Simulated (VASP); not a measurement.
# Sb2Ru: the band gap up a ladder of functionals, part 5 of 5

Which functional reproduces the measured band gap of Sb2Ru, and what does it cost? The start is a cell from a database of measured crystal structures.

VASP 6.6.1, plane waves and PAW; the level of theory is named at each step.

So far, least gap on mesh and path (eV): step 8 (bands, level HSE06, k 3×2×4) 0.524; step 9 (bands, level HSE03, k 3×2×4) 0.366.

## 10. Bands with PBEsol + SOC

This step: PBEsol, spin-orbit coupling; plane waves and PAW (Sb, Ru_pv) (VASP 6.6.1).

Spin-orbit coupling needs spinors and the noncollinear program, where each band holds one electron.

Contents of INCAR:

```
SYSTEM = Sb2Ru
PREC = Accurate
ENCUT = 400
EDIFF = 1E-06
NELM = 100
ISMEAR = 0
SIGMA = 0.02
LREAL = .FALSE.
ALGO = Normal
GGA = PS
LNONCOLLINEAR = .TRUE.
MAGMOM = 0 0 0 0 0 0 0 0 0 0 0 0 0 0 0 0 0 0
NBANDS = 60
GGA_COMPAT = .FALSE.
LASPH = .TRUE.
LSORBIT = .TRUE.
LMAXMIX = 4
LORBIT = 11
LWAVE = .FALSE.
LCHARG = .FALSE.
KPAR = 4
NCORE = 2
```

Contents of POSCAR:

```
Sb2Ru
1.0
    5.9514000000      0.0000000000      0.0000000000
    0.0000000000      6.6743000000      0.0000000000
    0.0000000000      0.0000000000      3.1790000000
Sb Ru
4 2
Direct
    0.1812000000      0.3590000000      0.0000000000
    0.8188000000      0.6410000000      0.0000000000
    0.6812000000      0.1410000000      0.5000000000
    0.3188000000      0.8590000000      0.5000000000
    0.0000000000      0.0000000000      0.0000000000
    0.5000000000      0.5000000000      0.5000000000
```

Contents of KPOINTS:

```
Automatic mesh
0
Gamma
3 3 6
0 0 0
```

Contents of KPOINTS_OPT:

```
Line mode
16
Line-mode
Reciprocal
  0.00000000   0.00000000   0.00000000 GAMMA
  0.00000000   0.00000000   0.50000000 X

  0.00000000   0.00000000   0.50000000 X
  0.50000000   0.00000000   0.50000000 S

  0.50000000   0.00000000   0.50000000 S
  0.50000000   0.00000000   0.00000000 Y

  0.50000000   0.00000000   0.00000000 Y
  0.00000000   0.00000000   0.00000000 GAMMA

  0.00000000   0.00000000   0.00000000 GAMMA
  0.00000000   0.50000000   0.00000000 Z

  0.00000000   0.50000000   0.00000000 Z
  0.00000000   0.50000000   0.50000000 U

  0.00000000   0.50000000   0.50000000 U
  0.50000000   0.50000000   0.50000000 R

  0.50000000   0.50000000   0.50000000 R
  0.50000000   0.50000000   0.00000000 T

  0.50000000   0.50000000   0.00000000 T
  0.00000000   0.50000000   0.00000000 Z

  0.50000000   0.00000000   0.00000000 Y
  0.50000000   0.50000000   0.00000000 T

  0.00000000   0.50000000   0.50000000 U
  0.00000000   0.00000000   0.50000000 X

  0.50000000   0.00000000   0.50000000 S
  0.50000000   0.50000000   0.50000000 R
```

Potentials, in the order of the species: Sb and Ru_pv (PBE family, release 64).

The run is started by

```
mpirun -np 8 vasp_ncl
```

What it wrote:

```text
[banner, memory and clock lines left out]
running    8 mpi-ranks, on    1 nodes
[...]
[... a notice as in an earlier step ...]

 LDA part: xc-table for (Slater+PW92), standard interpolation
 POSCAR, INCAR and KPOINTS ok, starting setup
[...]
entering main loop
       N       E                     dE             d eps       ncg     rms          rms(c)
DAV:   1     0.347709404713E+03    0.34771E+03   -0.20122E+04  2392   0.117E+03
DAV:   2    -0.172690795652E+02   -0.36498E+03   -0.34994E+03  2264   0.318E+02
DAV:   3    -0.409465901139E+02   -0.23678E+02   -0.22778E+02  2296   0.769E+01
DAV:   4    -0.416327597018E+02   -0.68617E+00   -0.68041E+00  2272   0.127E+01
[...]
DAV:  12    -0.406551185920E+02    0.41653E-05   -0.35279E-05  2232   0.350E-02    0.222E-02
DAV:  13    -0.406551168350E+02    0.17570E-05   -0.78662E-06  2144   0.154E-02    0.611E-03
DAV:  14    -0.406551163055E+02    0.52952E-06   -0.10048E-06  1312   0.516E-03
   1 F= -.40655116E+02 E0= -.40655116E+02  d E =-.643602E-14  mag=    -0.0000    -0.0000    -0.0000
 Start KPOINTS_OPT (optional k-point list driver)
k-point batch [1-16\192]
       N       E                     dE             ncg
DAV:   1     0.302070301507E+04   -0.84182E+04     2400
DAV:   2    -0.280800838863E+04   -0.58287E+04     2268
DAV:   3    -0.315877717764E+04   -0.35077E+03     2292
DAV:   4    -0.317042981428E+04   -0.11653E+02     2264
DAV:   5    -0.317077386283E+04   -0.34405E+00     2684
DAV:   6    -0.317078121468E+04   -0.73518E-02     2372
DAV:   7    -0.317078150743E+04   -0.29276E-03     2752
DAV:   8    -0.317078151309E+04   -0.56569E-05     1904
DAV:   9    -0.317078151335E+04   -0.25518E-06     1416
[...]
k-point batch [177-192\192]
       N       E                     dE             ncg
DAV:   1     0.256699915410E+04   -0.22536E+05     2424
DAV:   2    -0.279556834582E+04   -0.53626E+04     2112
DAV:   3    -0.314900443226E+04   -0.35344E+03     2352
DAV:   4    -0.315800488409E+04   -0.90005E+01     2176
DAV:   5    -0.315826591874E+04   -0.26103E+00     2668
DAV:   6    -0.315827213668E+04   -0.62179E-02     2328
DAV:   7    -0.315827238737E+04   -0.25069E-03     2708
DAV:   8    -0.315827239227E+04   -0.48963E-05     1760
DAV:   9    -0.315827239249E+04   -0.22651E-06     1356
```

Wall time 3.2 min (8 MPI ranks of AMD EPYC 7R43, shared host); peak memory 2.6 GiB; 25 min of CPU time.

From OUTCAR (step 10):

```text
  Total        0.0074249     -0.6116482     -0.2312618      0.0000000      0.0000000      0.0000000
  in kB        0.0942081     -7.7606288     -2.9342637      0.0000000      0.0000000      0.0000000
  external PRESSURE =      -3.5335615 kB  Pullay stress =       0.0000000 kB

 POSITION                                       TOTAL-FORCE (eV/Angst)
 -----------------------------------------------------------------------------------
      1.07839      2.39607      0.00000         0.097768     -0.188844      0.000000
      4.87301      4.27823      0.00000        -0.097768      0.188844      0.000000
      4.05409      0.94108      1.58950         0.097768      0.188844     -0.000000
      1.89731      5.73322      1.58950        -0.097768     -0.188844      0.000000
      0.00000      0.00000      0.00000         0.000000     -0.000000      0.000000
      2.97570      3.33715      1.58950         0.000000     -0.000000      0.000000
 -----------------------------------------------------------------------------------
    total drift:                               -0.000000      0.000000      0.000000

  FREE ENERGIE OF THE ION-ELECTRON SYSTEM (eV)
  ---------------------------------------------------
  free  energy   TOTEN  =       -40.6551163055 eV

  energy  without entropy=      -40.6551163055  energy(sigma->0) =      -40.65511631

 magnetization (x)
# of ion       s       p       d       tot
------------------------------------------
    1        0.000   0.000   0.000   0.000
    2        0.000   0.000   0.000   0.000
    3        0.000   0.000   0.000   0.000
    4        0.000   0.000   0.000   0.000
    5        0.000   0.000   0.000   0.000
    6        0.000   0.000   0.000   0.000
--------------------------------------------------
tot          0.000   0.000   0.000   0.000

 magnetization (y)
# of ion       s       p       d       tot
------------------------------------------
    1        0.000   0.000   0.000   0.000
    2        0.000   0.000   0.000   0.000
    3        0.000   0.000   0.000   0.000
    4        0.000   0.000   0.000   0.000
    5        0.000   0.000   0.000   0.000
    6        0.000   0.000   0.000   0.000
--------------------------------------------------
tot          0.000   0.000   0.000   0.000

 magnetization (z)
# of ion       s       p       d       tot
------------------------------------------
    1        0.000   0.000  -0.000   0.000
    2        0.000   0.000  -0.000   0.000
    3       -0.000  -0.000   0.000  -0.000
    4       -0.000  -0.000   0.000  -0.000
    5        0.000   0.000   0.000   0.000
    6       -0.000  -0.000  -0.000  -0.000
--------------------------------------------------
tot          0.000   0.000  -0.000  -0.000

[... 1 part as in an earlier step ...]

[... 2 further parts left out ...]
[key lines of the parts left out:]
E-fermi :   9.4927
```

The electronic bands at the labelled points (eV, zero at the Fermi level; # counts the bands kept):

```tsv
point	#33	#34	#35	#36	#37	#38	#39	#40
Γ	-0.66	-0.66	-0.56	-0.56	1.77	1.77	2.43	2.43
0.47 of the way	-1.00	-1.00	-0.82	-0.82	0.11	0.11	1.22	1.22
X	-0.68	-0.68	-0.68	-0.68	0.60	0.60	0.60	0.60
0.53 of the way	-0.65	-0.65	-0.65	-0.65	0.77	0.77	0.79	0.79
S	-0.96	-0.96	-0.92	-0.92	0.99	0.99	1.02	1.02
0.53 of the way	-0.59	-0.59	-0.53	-0.53	1.63	1.63	1.70	1.70
Y	-0.70	-0.70	-0.70	-0.70	2.83	2.83	2.83	2.83
0.53 of the way	-0.69	-0.69	-0.60	-0.60	1.97	1.97	2.88	2.88
Γ	-0.66	-0.66	-0.56	-0.56	1.77	1.77	2.43	2.43
0.53 of the way	-0.63	-0.63	-0.59	-0.59	1.90	1.90	2.33	2.33
Z	-0.51	-0.51	-0.51	-0.51	2.35	2.35	2.35	2.35
0.53 of the way	-0.28	-0.28	-0.27	-0.27	0.69	0.69	0.72	0.72
U	-0.18	-0.18	-0.11	-0.11	0.50	0.50	0.56	0.56
0.47 of the way	-0.40	-0.40	-0.39	-0.39	0.58	0.58	0.63	0.63
R	0.04	0.04	0.04	0.04	0.65	0.65	0.65	0.65
0.47 of the way	-0.52	-0.52	-0.52	-0.52	0.68	0.68	0.68	0.68
T	-0.63	-0.63	-0.63	-0.63	1.39	1.39	1.39	1.39
0.47 of the way	-0.67	-0.67	-0.67	-0.67	1.80	1.80	1.80	1.80
Z	-0.51	-0.51	-0.51	-0.51	2.35	2.35	2.35	2.35
jump to Y	-0.70	-0.70	-0.70	-0.70	2.83	2.83	2.83	2.83
0.47 of the way	-0.67	-0.67	-0.67	-0.67	2.20	2.20	2.20	2.20
T	-0.63	-0.63	-0.63	-0.63	1.39	1.39	1.39	1.39
jump to U	-0.18	-0.18	-0.11	-0.11	0.50	0.50	0.56	0.56
0.47 of the way	-0.91	-0.91	-0.88	-0.88	0.58	0.58	0.59	0.59
X	-0.68	-0.68	-0.68	-0.68	0.60	0.60	0.60	0.60
jump to S	-0.96	-0.96	-0.92	-0.92	0.99	0.99	1.02	1.02
```

Of the projections kept (Sb, Ru), the largest for each band there; the rest of the weight can lie on other orbitals:

```tsv
point	#33	#34	#35	#36	#37	#38	#39	#40
Γ	Ru 0.98	Ru 0.98	Ru 0.98	Ru 0.98	Ru 0.82	Ru 0.82	Sb 0.91	Sb 0.91
X	Ru 0.81	Ru 0.81	Ru 0.81	Ru 0.81	Ru 0.88	Ru 0.88	Ru 0.88	Ru 0.88
S	Ru 0.87	Ru 0.87	Ru 0.87	Ru 0.87	Ru 0.92	Ru 0.92	Ru 0.91	Ru 0.91
Y	Ru 0.97	Ru 0.97	Ru 0.97	Ru 0.97	Sb 0.67	Sb 0.67	Sb 0.67	Sb 0.67
Γ	Ru 0.98	Ru 0.98	Ru 0.98	Ru 0.98	Ru 0.82	Ru 0.82	Sb 0.91	Sb 0.91
Z	Ru 0.77	Ru 0.77	Ru 0.77	Ru 0.77	Sb 0.55	Sb 0.55	Sb 0.56	Sb 0.56
```

There is no gap at this level: valence and conduction bands touch or overlap by little. Experiment finds 0.29 eV.

## 11. Bands with TB-mBJ + SOC

This step: TB-mBJ, spin-orbit coupling; plane waves and PAW (Sb, Ru_pv) (VASP 6.6.1).

Changes to INCAR since step 10:

```diff
@@ -4,3 +4,3 @@
 EDIFF = 1E-06
-NELM = 100
+NELM = 150
 ISMEAR = 0
@@ -9,3 +9,4 @@
 ALGO = Normal
-GGA = PS
+METAGGA = MBJ
+LASPH = .TRUE.
 LNONCOLLINEAR = .TRUE.
@@ -14,3 +15,2 @@
 GGA_COMPAT = .FALSE.
-LASPH = .TRUE.
 LSORBIT = .TRUE.
```

POSCAR is that of step 10.

KPOINTS is that of step 10.

KPOINTS_OPT is that of step 10.

The run is started by

```
mpirun -np 8 vasp_ncl
```

What it wrote:

```text
[banner, memory and clock lines left out]
running    8 mpi-ranks, on    1 nodes
[...]
[... a notice as in an earlier step ...]

 LDA part: xc-table for (None), standard interpolation
 POSCAR, INCAR and KPOINTS ok, starting setup
[...]
entering main loop
       N       E                     dE             d eps       ncg     rms          rms(c)
DAV:   1     0.202663252305E+04    0.20266E+04   -0.20249E+04  2392   0.117E+03
DAV:   2     0.166821633929E+04   -0.35842E+03   -0.34345E+03  2188   0.321E+02
DAV:   3     0.164518972028E+04   -0.23027E+02   -0.22077E+02  2312   0.754E+01
DAV:   4     0.164447202483E+04   -0.71770E+00   -0.71135E+00  2392   0.128E+01
[...]
DAV:  23     0.165288839389E+04    0.15847E-03   -0.26972E-07  1192   0.273E-03    0.129E-03
DAV:  24     0.165288841994E+04    0.26050E-04   -0.85490E-08  1156   0.136E-03    0.807E-04
DAV:  25     0.165288842092E+04    0.98070E-06   -0.31276E-08  1144   0.681E-04
   1 F= 0.16528884E+04 E0= 0.16528884E+04  d E =-.401863E-17  mag=     0.0000    -0.0000     0.0000
 Start KPOINTS_OPT (optional k-point list driver)
k-point batch [1-16\192]
       N       E                     dE             ncg
DAV:   1     0.314223235020E+04   -0.82967E+04     2392
DAV:   2    -0.269860250551E+04   -0.58408E+04     2276
DAV:   3    -0.304911155836E+04   -0.35051E+03     2300
DAV:   4    -0.306060919501E+04   -0.11498E+02     2384
DAV:   5    -0.306119032333E+04   -0.58113E+00     3116
DAV:   6    -0.306120251097E+04   -0.12188E-01     2716
DAV:   7    -0.306120292047E+04   -0.40950E-03     3016
DAV:   8    -0.306120293117E+04   -0.10705E-04     2176
DAV:   9    -0.306120293159E+04   -0.42006E-06     1528
[...]
k-point batch [177-192\192]
       N       E                     dE             ncg
DAV:   1     0.270087964306E+04   -0.22402E+05     2416
DAV:   2    -0.268466600996E+04   -0.53855E+04     2112
DAV:   3    -0.304464913559E+04   -0.35998E+03     2368
DAV:   4    -0.305351308393E+04   -0.88639E+01     2192
DAV:   5    -0.305403948496E+04   -0.52640E+00     3384
DAV:   6    -0.305404362109E+04   -0.41361E-02     2372
DAV:   7    -0.305404388432E+04   -0.26323E-03     3192
DAV:   8    -0.305404389225E+04   -0.79248E-05     1776
DAV:   9    -0.305404389263E+04   -0.38093E-06     1528
```

The job ended after 6.3 min (8 MPI ranks; peak memory 2.8 GiB; 50 min of CPU time).

Parts of OUTCAR (step 11):

```text
  Total       11.8241886     11.3316612     20.0409590      0.0000000      0.0000000      0.0000000
  in kB      150.0260027    143.7767857    254.2808712      0.0000000      0.0000000      0.0000000
  external PRESSURE =     182.6945532 kB  Pullay stress =       0.0000000 kB

 POSITION                                       TOTAL-FORCE (eV/Angst)
 -----------------------------------------------------------------------------------
      1.07839      2.39607      0.00000        -0.493814     -0.672376      0.000000
      4.87301      4.27823      0.00000         0.493814      0.672376      0.000000
      4.05409      0.94108      1.58950        -0.493814      0.672376     -0.000000
      1.89731      5.73322      1.58950         0.493814     -0.672376      0.000000
      0.00000      0.00000      0.00000        -0.000000     -0.000000      0.000000
      2.97570      3.33715      1.58950        -0.000000     -0.000000      0.000000
 -----------------------------------------------------------------------------------
    total drift:                               -0.000000      0.000000      0.000000

  FREE ENERGIE OF THE ION-ELECTRON SYSTEM (eV)
  ---------------------------------------------------
  free  energy   TOTEN  =      1652.8884209180 eV

  energy  without entropy=     1652.8884209180  energy(sigma->0) =     1652.88842092

 magnetization (z)
# of ion       s       p       d       tot
------------------------------------------
    1       -0.000  -0.000  -0.000  -0.000
    2       -0.000  -0.000  -0.000  -0.000
    3        0.000   0.000   0.000   0.000
    4        0.000   0.000   0.000   0.000
    5       -0.000  -0.000  -0.000  -0.000
    6        0.000   0.000   0.000   0.000
--------------------------------------------------
tot          0.000   0.000   0.000   0.000

[... 4 parts as in an earlier step ...]

[... 1 further part left out ...]
[key lines of the parts left out:]
E-fermi :   9.5830
```

Electronic bands along the path, in eV, zero at the valence-band top; v1 is the highest filled band, c1 the lowest empty one:

```tsv
point	v4	v3	v2	v1	c1	c2	c3	c4
Γ	-0.80	-0.80	-0.66	-0.66	1.89	1.89	2.58	2.58
0.47 of the way	-1.01	-1.01	-0.82	-0.82	0.27	0.27	1.37	1.37
X	-0.74	-0.74	-0.74	-0.74	0.75	0.75	0.75	0.75
0.53 of the way	-0.70	-0.70	-0.68	-0.68	0.93	0.93	0.96	0.96
S	-1.03	-1.03	-1.00	-1.00	1.17	1.17	1.19	1.19
0.53 of the way	-0.65	-0.65	-0.58	-0.58	1.74	1.74	1.80	1.80
Y	-0.82	-0.82	-0.82	-0.82	2.95	2.95	2.95	2.95
0.53 of the way	-0.79	-0.79	-0.70	-0.70	2.10	2.10	3.01	3.01
Γ	-0.80	-0.80	-0.66	-0.66	1.89	1.89	2.58	2.58
0.53 of the way	-0.72	-0.72	-0.67	-0.67	2.03	2.03	2.46	2.46
Z	-0.58	-0.58	-0.58	-0.58	2.48	2.48	2.48	2.48
0.53 of the way	-0.31	-0.31	-0.30	-0.30	0.78	0.78	0.82	0.82
U	-0.10	-0.10	-0.02	-0.02	0.68	0.68	0.71	0.71
0.47 of the way	-0.36	-0.36	-0.35	-0.35	0.77	0.77	0.81	0.81
R	0.00	0.00	0.00	0.00	0.84	0.84	0.84	0.84
0.47 of the way	-0.57	-0.57	-0.57	-0.57	0.88	0.88	0.88	0.88
T	-0.76	-0.76	-0.76	-0.76	1.56	1.56	1.56	1.56
0.47 of the way	-0.83	-0.83	-0.83	-0.83	1.95	1.95	1.95	1.95
Z	-0.58	-0.58	-0.58	-0.58	2.48	2.48	2.48	2.48
jump to Y	-0.82	-0.82	-0.82	-0.82	2.95	2.95	2.95	2.95
0.47 of the way	-0.84	-0.84	-0.84	-0.84	2.34	2.34	2.34	2.34
T	-0.76	-0.76	-0.76	-0.76	1.56	1.56	1.56	1.56
jump to U	-0.10	-0.10	-0.02	-0.02	0.68	0.68	0.71	0.71
0.47 of the way	-0.91	-0.91	-0.89	-0.89	0.72	0.72	0.75	0.75
X	-0.74	-0.74	-0.74	-0.74	0.75	0.75	0.75	0.75
jump to S	-1.03	-1.03	-1.00	-1.00	1.17	1.17	1.19	1.19
```

Of the projections kept (Sb, Ru), the largest for each band there; the rest of the weight can lie on other orbitals:

```tsv
point	v4	v3	v2	v1	c1	c2	c3	c4
Γ	Ru 0.97	Ru 0.97	Ru 0.94	Ru 0.94	Ru 0.83	Ru 0.83	Sb 0.92	Sb 0.92
X	Ru 0.79	Ru 0.79	Ru 0.79	Ru 0.79	Ru 0.88	Ru 0.88	Ru 0.88	Ru 0.88
S	Ru 0.86	Ru 0.86	Ru 0.87	Ru 0.87	Ru 0.92	Ru 0.92	Ru 0.91	Ru 0.91
Y	Sb 0.51	Sb 0.51	Sb 0.51	Sb 0.51	Sb 0.65	Sb 0.65	Sb 0.65	Sb 0.65
Γ	Ru 0.97	Ru 0.97	Ru 0.94	Ru 0.94	Ru 0.83	Ru 0.83	Sb 0.92	Sb 0.92
Z	Ru 0.74	Ru 0.74	Ru 0.74	Ru 0.74	Sb 0.57	Sb 0.57	Sb 0.57	Sb 0.57
```

The gap is 0.21 eV, indirect. Against TB-mBJ that is +0.05 eV, on another mesh; this run took 5.3 times the core time. The gap lies -0.08 eV from the measured 0.29 eV.

## 12. The ladder as a table

This step: ladder of functionals on one cell; plane waves and PAW (VASP 6.6.1).

No new run; the numbers come from the runs before.

A gap of 0 means none; cost is the wall time of each run, as given at its step, times its ranks, without the set-up around it. Results by level, by row:

```tsv
level	gap (eV)	least direct gap (eV)	pressure (GPa)	cost (core minutes)
LDA	0	-	-2.4	8.53
PBEsol	0	-	-0.53	7.2
r2SCAN	0.126	0.761	2.48	24
TB-mBJ	0.165	0.747	-	9.47
TPSS	0	-	2.22	22.8
HSE06	0.524	1.343	-	150
HSE03	0.366	1.139	-	169
PBEsol + SOC	0	-	-0.35	25.7
TB-mBJ + SOC	0.214	0.7	-	50.4
```

## 13. What came out

```json
{"gap, LDA": "none", "gap, PBEsol": "none", "gap, r2SCAN": "0.126 eV", "gap, TB-mBJ": "0.165 eV", "gap, TPSS": "none", "gap, HSE06": "0.524 eV", "gap, HSE03": "0.366 eV", "gap, PBEsol + SOC": "none", "gap, TB-mBJ + SOC": "0.214 eV"}
```

In words: For Sb2Ru, without spin-orbit coupling, the functional decides between no gap (LDA) and 0.524 eV (HSE06), while across these levels the cost spans a factor of 23. The cheapest level with spin-orbit coupling whose gap lies within 0.15 eV of experiment (a bound picked here) is TB-mBJ + SOC, at 50 core minutes. HSE06 gives 0.52 eV where PBEsol gives none, at about 21 times the core time, though on fewer points of the path. TB-mBJ lands -0.36 eV from HSE06 at 6.3 % of its cost. LDA, PBEsol, TPSS and PBEsol + SOC give no gap, while the others do. A closed gap counts as 0 beside experiment, though overlapping or inverted bands miss by more. All levels use one geometry, and one mesh but for spin-orbit runs, kept coarse to afford the hybrids, so no gap here is fully converged. Costs come from a shared host, and the hybrids use PRECFOCK = Fast. These are single-particle gaps of a static lattice, without excitons or temperature.

Comparison with the measured values:

| quantity | measured | PBEsol + spin-orbit | TB-mBJ + spin-orbit |
| --- | --- | --- | --- |
| band gap (least gap) (eV) | 0.29 | 0.00 (-0.29 eV) | 0.21 (-0.08 eV) |

Measured values from arxiv:0910.0784 (2009).

**Verdict.** For the band gap, of the levels listed nearest comes TB-mBJ + spin-orbit (-0.08 eV, fair agreement) and farthest PBEsol + spin-orbit (-0.29 eV, a clear miss). Zero-point and thermal motion shift the measured gap. No cell relaxation is part of this session.

[Lines on the potential files, build, host, timing and source positions are cut from VASP's logs without a mark.]

[Logs are printed without paths, hosts, clocks, repeated set-up lines and the standing remarks that a program may print on its own settings, such as how far it seeks lower states.]

[Hosts, paths, dates, database ids (printed as entryN), source tags and the programs' standing remarks are cut or masked in the printed files.]

[A measured line is paired with the nearest computed mode of its activity, which favours agreement.]

[In band tables of VASP the shares of atoms and orbitals are scaled to a sum of 1 inside the atoms' spheres.]
